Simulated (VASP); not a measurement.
## A single sheet of ScHCl: what the settings do to the work function

Wanted: the error that each setting leaves in the work function or ionisation potential of a single sheet of ScHCl.

Main program and level: VASP 6.6.1; LDA; plane waves and PAW (Cl, Sc_sv, H), in the first sound run; inputs show where later runs differ.

**1. Set-up**

The cell holds 6 atoms: 2 Cl, 2 Sc and 2 H. Its edges and angles: a = 3.495 Å, b = 3.495 Å, c = 20.744 Å, α = 90.0°, β = 90.0°, γ = 120.0°. It derives from ScHCl. 1 sheet cut from a layered arrangement of the crystal. Vacuum lies along c.

**2. The base run**

The base run sets the number that all others are held against.

INCAR reads:

```
SYSTEM = ScHCl
PREC = Normal
ENCUT = 350
EDIFF = 1E-06
NELM = 120
ISMEAR = 0
SIGMA = 0.05
LREAL = .FALSE.
ALGO = Normal
GGA = CA
NBANDS = 25
LORBIT = 11
LWAVE = .FALSE.
LCHARG = .FALSE.
KPAR = 4
IDIPOL = 3
LDIPOL = .TRUE.
DIPOL = 0.5 0.5 0.5
LVHAR = .TRUE.
LVACPOTAV = .TRUE.
NEDOS = 1500
```

POSCAR reads:

```
ScHCl
1.0
    3.4952533660      0.0000000000      0.0000000000
   -1.7476266830      3.0269782080      0.0000000000
    0.0000000000      0.0000000000     20.7437988004
Cl Sc H
2 2 2
Direct
    0.3333333330      0.6666666670      0.6384461650
    0.3333333330      0.6666666670      0.3615538350
    0.6666666670      0.3333333330      0.5604788170
    0.0000000000      0.0000000000      0.4395211830
    0.0000000000      0.0000000000      0.5360099470
    0.6666666670      0.3333333330      0.4639900530
```

KPOINTS reads:

```
Automatic mesh
0
Gamma
9 9 1
0 0 0
```

PAW data sets: Cl, Sc_sv and H (PBE family, release 64).

Launch:

```bash
$ mpirun -np 4 vasp_std
```

Output:

```text
[banner, memory and clock lines left out]
running    4 mpi-ranks, on    1 nodes
 distrk:  each k-point on    1 cores,    4 groups
 distr:  one band on    1 cores,    1 groups

 POSCAR found type information on POSCAR ClScH
 POSCAR found :  3 types and       6 ions
|                                                                             |
|               ----> ADVICE to this user running VASP <----                  |
|                                                                             |
|     You enforced a specific xc type in the INCAR file but a different       |
|     [... a line on the potential file left out ...]
|     I HOPE YOU KNOW WHAT YOU ARE DOING!                                     |
|                                                                             |

 LDA part: xc-table for (Slater(with rela. corr.)+CA(PZ))
 , standard interpolation
 POSCAR, INCAR and KPOINTS ok, starting setup
 FFT: planning ... GRIDC
 FFT: planning ... GRID_SOFT
 FFT: planning ... GRID
 WAVECAR not read
 entering main loop
       N       E                     dE             d eps       ncg     rms          rms(c)
DAV:   1     0.460040858517E+03    0.46004E+03   -0.15030E+04   736   0.954E+02
DAV:   2     0.279148991716E+02   -0.43213E+03   -0.42635E+03   776   0.455E+02
DAV:   3    -0.339695393466E+02   -0.61884E+02   -0.61187E+02  1032   0.150E+02
DAV:   4    -0.368823897395E+02   -0.29129E+01   -0.29039E+01   904   0.292E+01
DAV:   5    -0.369649827142E+02   -0.82593E-01   -0.82453E-01  1000   0.549E+00    0.147E+01
DAV:   6    -0.338212522131E+02    0.31437E+01   -0.81042E+00   862   0.273E+01    0.525E+00
DAV:   7    -0.333944813497E+02    0.42677E+00   -0.18881E+00   912   0.958E+00    0.146E+00
DAV:   8    -0.333745305641E+02    0.19951E-01   -0.30775E-01   856   0.483E+00    0.768E-01
DAV:   9    -0.333718994767E+02    0.26311E-02   -0.28540E-02   840   0.147E+00    0.580E-01
DAV:  10    -0.333700740742E+02    0.18254E-02   -0.19021E-02   823   0.102E+00    0.293E-01
DAV:  11    -0.333692882768E+02    0.78580E-03   -0.69627E-03   880   0.704E-01    0.198E-01
DAV:  12    -0.333698610597E+02   -0.57278E-03   -0.20546E-03   967   0.238E-01    0.878E-02
DAV:  13    -0.333703150529E+02   -0.45399E-03   -0.30342E-04   872   0.185E-01    0.992E-02
DAV:  14    -0.333709717211E+02   -0.65667E-03   -0.10397E-03   806   0.191E-01    0.331E-02
DAV:  15    -0.333713631088E+02   -0.39139E-03   -0.23431E-04   888   0.841E-02    0.584E-02
DAV:  16    -0.333714711086E+02   -0.10800E-03   -0.91526E-05   832   0.491E-02    0.112E-02
DAV:  17    -0.333715763625E+02   -0.10525E-03   -0.11698E-05   711   0.224E-02    0.107E-02
DAV:  18    -0.333716003880E+02   -0.24025E-04   -0.50309E-06   696   0.155E-02    0.277E-03
DAV:  19    -0.333716222922E+02   -0.21904E-04   -0.57860E-06   640   0.155E-02    0.115E-02
DAV:  20    -0.333716318771E+02   -0.95849E-05   -0.34525E-06   638   0.112E-02    0.223E-03
DAV:  21    -0.333716443455E+02   -0.12468E-04   -0.10927E-06   487   0.835E-03    0.367E-03
DAV:  22    -0.333716529825E+02   -0.86371E-05   -0.40216E-07   518   0.798E-03    0.183E-03
DAV:  23    -0.333716546484E+02   -0.16659E-05   -0.11807E-07   406   0.418E-03    0.154E-03
DAV:  24    -0.333716564824E+02   -0.18339E-05   -0.28796E-07   512   0.480E-03    0.114E-03
DAV:  25    -0.333716566366E+02   -0.15420E-06   -0.72041E-08   390   0.427E-03
|                                                                             |
|           W    W    AA    RRRRR   N    N  II  N    N   GGGG   !!!           |
|           W    W   A  A   R    R  NN   N  II  NN   N  G    G  !!!           |
|           W    W  A    A  R    R  N N  N  II  N N  N  G       !!!           |
|           W WW W  AAAAAA  RRRRR   N  N N  II  N  N N  G  GGG   !            |
|           WW  WW  A    A  R   R   N   NN  II  N   NN  G    G                |
|           W    W  A    A  R    R  N    N  II  N    N   GGGG   !!!           |
|                                                                             |
|     Did not find any points to average over, which means that no vacuum     |
|     field-free region was found. Please increase the size of  your cell     |
|     in the dimension of the dipole correction to obtain accurate            |
|     workfunction values.                                                    |
|                                                                             |

   1 F= -.33371657E+02 E0= -.33369779E+02  d E =-.375428E-02
```

The job ended after 19 s (4 MPI ranks of AMD EPYC 7R43, shared host; peak memory 0.55 GiB).

Lines that name or quote the potential files are left out of all logs, and their timing lines are given in words.

From OUTCAR (step 2):

```text
ion  position               nearest neighbor table
   1  0.333  0.667  0.638-   3 2.59   3 2.59   3 2.59
   2  0.333  0.667  0.362-   4 2.59   4 2.59   4 2.59
   3  0.667  0.333  0.560-   6 2.00   5 2.08   5 2.08   5 2.08   1 2.59   1 2.59   1 2.59   4 3.22
                             4 3.22   4 3.22
   4  0.000  0.000  0.440-   5 2.00   6 2.08   6 2.08   6 2.08   2 2.59   2 2.59   2 2.59   3 3.22
                             3 3.22   3 3.22
   5  0.000  0.000  0.536-   4 2.00   3 2.08   3 2.08   3 2.08
   6  0.667  0.333  0.464-   3 2.00   4 2.08   4 2.08   4 2.08

  LATTYP: Found a hexagonal cell.
 ALAT       =     3.4952533660
 C/A-ratio  =     5.9348483867

 Subroutine GETGRP returns: Found 12 space group operations
 (whereof  6 operations were pure point group operations)

The static configuration has the point symmetry C_3v.
 The point group associated with its full space group is D_3d.

 Found     12 irreducible k-points:

   k-points           NKPTS =     12   k-points in BZ     NKDIM =     12   number of bands    NBANDS=     25

   dimension x,y,z NGX =    16 NGY =   16 NGZ =   96
   dimension x,y,z NGXF=    32 NGYF=   32 NGZF=  192

   ENCUT  =  350.0 eV  25.72 Ry    5.07 a.u.   5.33  5.33 31.64*2*pi/ulx,y,z

   NELECT =      38.0000    total number of electrons

 k-points in reciprocal lattice and weights: Automatic mesh
   0.00000000  0.00000000  0.00000000       0.012
   0.11111111  0.00000000  0.00000000       0.074
   0.22222222  0.00000000  0.00000000       0.074
   0.33333333  0.00000000  0.00000000       0.074
   0.44444444  0.00000000  0.00000000       0.074
   0.11111111  0.11111111  0.00000000       0.074
   0.22222222  0.11111111  0.00000000       0.148
   0.33333333  0.11111111  0.00000000       0.148
   0.44444444  0.11111111  0.00000000       0.074
   0.22222222  0.22222222  0.00000000       0.074
   0.33333333  0.22222222  0.00000000       0.148
   0.33333333  0.33333333  0.00000000       0.025

 dipolmoment           0.000000      0.000000      0.000002 electrons x Angstroem

 average (electrostatic) potential at core
       1 -97.9085       2 -97.9086       3 -51.7302       4 -51.7302       5 -37.2012
       6 -37.2005

 E-fermi :  -0.4205

 k-point     1 :       0.0000    0.0000    0.0000
  band No.  band energies     occupation
    ...
     14      -4.8924      2.00000
     15      -4.8924      2.00000
     16      -4.8525      2.00000
     17      -4.8524      2.00000
     18      -4.3013      2.00000
     19      -0.0487      0.00000
     20      -0.0487      0.00000
     21       0.1130      0.00000
     22       0.3646      0.00000
     23       0.3646      0.00000
    ...

 k-point     2 :       0.1111    0.0000    0.0000
  band No.  band energies     occupation
    ...
     15      -4.9497      2.00000
     16      -4.9096      2.00000
     17      -4.8545      2.00000
     18      -4.2847      2.00000
     19      -0.4432      1.47948
     20      -0.0525      0.00000
     21       0.1724      0.00000
     22       0.4048      0.00000
     23       0.5038      0.00000
     24       0.8419      0.00000
    ...

 k-point     3 :       0.2222    0.0000    0.0000
  band No.  band energies     occupation
    ...
     15      -5.0911      2.00000
     16      -5.0562      2.00000
     17      -5.0512      2.00000
     18      -4.6245      2.00000
     19      -1.0960      2.00000
     20       0.0588      0.00000
     21       0.0713      0.00000
     22       0.6805      0.00000
     23       0.8426      0.00000
     24       1.0065      0.00000
    ...

  Total       -3.0142233     -3.0142233     -2.5985382     -0.0000000      0.0000000     -0.0000000
  in kB      -22.0044116    -22.0044116    -18.9698302     -0.0000000      0.0000000     -0.0000000
  external PRESSURE =     -20.9928845 kB  Pullay stress =       0.0000000 kB

  energy-cutoff  :      350.00
  volume of cell :      219.47
      direct lattice vectors                 reciprocal lattice vectors
     3.495253366  0.000000000  0.000000000     0.286102292  0.165181235  0.000000000
    -1.747626683  3.026978208  0.000000000     0.000000000  0.330362471  0.000000000
     0.000000000  0.000000000 20.743798800     0.000000000  0.000000000  0.048207178

 POSITION                                       TOTAL-FORCE (eV/Angst)
 -----------------------------------------------------------------------------------
     -0.00000      2.01799     13.24380        -0.000000      0.000000     -0.497069
     -0.00000      2.01799      7.50000        -0.000000      0.000000      0.497069
      1.74763      1.00899     11.62646         0.000000      0.000000      0.226738
      0.00000      0.00000      9.11734        -0.000000     -0.000000     -0.226738
      0.00000      0.00000     11.11888        -0.000000      0.000000     -0.023817
      1.74763      1.00899      9.62492         0.000000     -0.000000      0.023817
 -----------------------------------------------------------------------------------
    total drift:                                0.000000     -0.000000      0.000187

  FREE ENERGIE OF THE ION-ELECTRON SYSTEM (eV)
  ---------------------------------------------------
  free  energy   TOTEN  =       -33.3716566366 eV

  energy  without entropy=      -33.3679023584  energy(sigma->0) =      -33.36977950

 vacuum level on the upper side and lower side of the slab         3.721         3.721

 total charge
# of ion       s       p       d       tot
------------------------------------------
    1        1.582   3.490   0.000   5.072
    2        1.582   3.490   0.000   5.072
    3        2.170   6.161   1.139   9.469
    4        2.170   6.161   1.139   9.469
    5        0.555   0.008   0.000   0.563
    6        0.555   0.008   0.000   0.563
--------------------------------------------------
tot          8.614  19.319   2.277  30.210

[... 3 further parts left out ...]
```

The PAW data sets were made with PBE, though LDA sets exist; this is a small mismatch.

This step gave:

```
electronic cycles                          : 25
electrons                                  : 38
free energy (TOTEN)                        : -33.37 eV
energy at zero smearing                    : -33.37 eV
Fermi energy                               : -0.4205 eV
metallic                                   : yes
dipole moment                              : 0, 0, 2.00e-6 e·Å
vacuum levels                              : 3.721, 3.721 eV
work functions of the upper and lower face : 4.141, 4.141 eV
highest filled level below the vacuum      : 4.141 eV
```

Zero at the Fermi level. The planar average of the electrostatic potential by height:

```
height (Å)  planar average of the electrostatic potential (eV)
       0.0                                                4.14
       0.5                                                4.14
       1.0                                                4.14
       1.5                                                4.14
       2.0                                                4.14
       2.5                                                4.14
       3.0                                                4.14
       3.5                                                4.14
       4.0                                                4.14
       4.5                                                4.14
       5.0                                                4.14
       5.5                                                4.10
       6.0                                                3.88
       6.5                                                2.69
       7.0                                               -4.45
       7.5                                               -12.1
       8.0                                               -7.12
       8.5                                               -4.99
       9.0                                               -7.76
       9.5                                               -7.30
      10.0                                               -2.01
      10.5                                              -0.199
      11.0                                               -5.09
      11.5                                               -8.03
      12.0                                               -6.55
      12.5                                               -4.39
      13.0                                               -10.9
      13.5                                               -9.62
      14.0                                               0.670
      14.5                                                3.54
      15.0                                                4.04
      15.5                                                4.12
      16.0                                                4.14
      16.5                                                4.14
      17.0                                                4.14
      17.5                                                4.14
      18.0                                                4.14
      18.5                                                4.14
      19.0                                                4.14
      19.5                                                4.14
      20.0                                                4.14
      20.5                                                4.14
```

Density of states in the PAW spheres, an atom over height of the layer and energy from the Fermi level.

Ten even steps from '0' (0.00 states/eV) to '9' (1.88 states/eV), each cell a mean:
```
070070
010010
000000
010010
020020
030030
000000
000000
000000
000000
000000
000000
200002
910019
932239
810018
810018
100001
300003
210012
000000
000000
```
Columns: height of the layer (Å) from 7.5 to 13.2 (not evenly spaced); rows upwards: energy from the Fermi level (eV) from -7.9 to 0.5.

Force by atom:

```
atom  x (eV/Å)  y (eV/Å)  z (eV/Å)   size
 Cl1     0.000     0.000    -0.497  0.497
 Cl2     0.000     0.000     0.497  0.497
 Sc3     0.000     0.000     0.227  0.227
 Sc4     0.000     0.000    -0.227  0.227
  H5     0.000     0.000    -0.024  0.024
  H6     0.000     0.000     0.024  0.024
```

The highest filled level lies 4.14 eV below the vacuum at the upper face.

The map of layer states is cut here 0.5 eV above the Fermi level, so it leaves out the states above that.

[end of part 1 of 5]

[Lines on the potential files, build, host, timing and source positions are cut from VASP's logs without a mark.]

[Logs are printed without paths, hosts, clocks, repeated set-up lines and the standing remarks that a program may print on its own settings, such as how far it seeks lower states.]

[Hosts, paths, dates, database ids (printed as entryN), source tags and the programs' standing remarks are cut or masked in the printed files.]

[Runs that stopped without an error message from VASP are left out.]

[In band tables of VASP the shares of atoms and orbitals are scaled to a sum of 1 inside the atoms' spheres.]
